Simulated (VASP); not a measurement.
YPt3:

```
Y Pt
1.0
     4.12224    0.00000    0.00000
     0.00000    4.12224    0.00000
     0.00000    0.00000    4.12224
Y Pt
1 3
Direct
  0.00000 0.00000 0.00000
  0.00000 0.50000 0.50000
  0.50000 0.00000 0.50000
  0.50000 0.50000 0.00000
```

* Program: VASP 6.6.1
* Task: relaxation of cell and atoms
* Functional: PBEsol
* Potentials or basis: VASP PAW PBE potentials, release 64 (Y_sv, Pt)
* Cutoff: 600 eV
* k mesh: 10 × 10 × 10
* Occupations: gaussian, width 0.1 eV
* Spin: no spin polarisation

At the start: pressure -8.0 GPa; volume 17.51 Å³/atom.

Where does the relaxation end?

Over 4 steps the energy falls by 20.2 meV/atom and the volume is 16.74 Å³/atom (-4.4 %); space group Pm-3m (No. 221, to 0.05 Å).

Step by step:
```csv
step,energy change (eV),largest force (eV/Å),pressure (GPa),volume (Å³)
1,0.0000,0.0000,-7.95,70.05
2,0.2300,0.0000,20.27,61.60
3,-0.0807,0.0000,-0.23,67.02
4,-0.0808,0.0000,-0.03,66.95
```

Final structure:
```cif
data_structure
_symmetry_space_group_name_H-M 'P 1'
_symmetry_Int_Tables_number 1
_cell_length_a 4.0606
_cell_length_b 4.0606
_cell_length_c 4.0606
_cell_angle_alpha 90.000
_cell_angle_beta 90.000
_cell_angle_gamma 90.000
_cell_volume 66.95
loop_
_atom_site_label
_atom_site_type_symbol
_atom_site_fract_x
_atom_site_fract_y
_atom_site_fract_z
_atom_site_occupancy
Y1 Y 0.00000 0.00000 0.00000 1
Pt1 Pt 0.00000 0.50000 0.50000 1
Pt2 Pt 0.50000 0.00000 0.50000 1
Pt3 Pt 0.50000 0.50000 0.00000 1
```

Caveat: the PAW data sets were made with another functional, which shifts forces and pressure a little.

The PBEsol cell relaxation behind this (4 atoms in its input) took 5.1 min (wall time) on one MPI rank of Intel Xeon Platinum 8259CL (Skylake/Cascade Lake). Command: `mpirun -np 1 vasp_std > vasp.out`. The host was shared with other jobs.
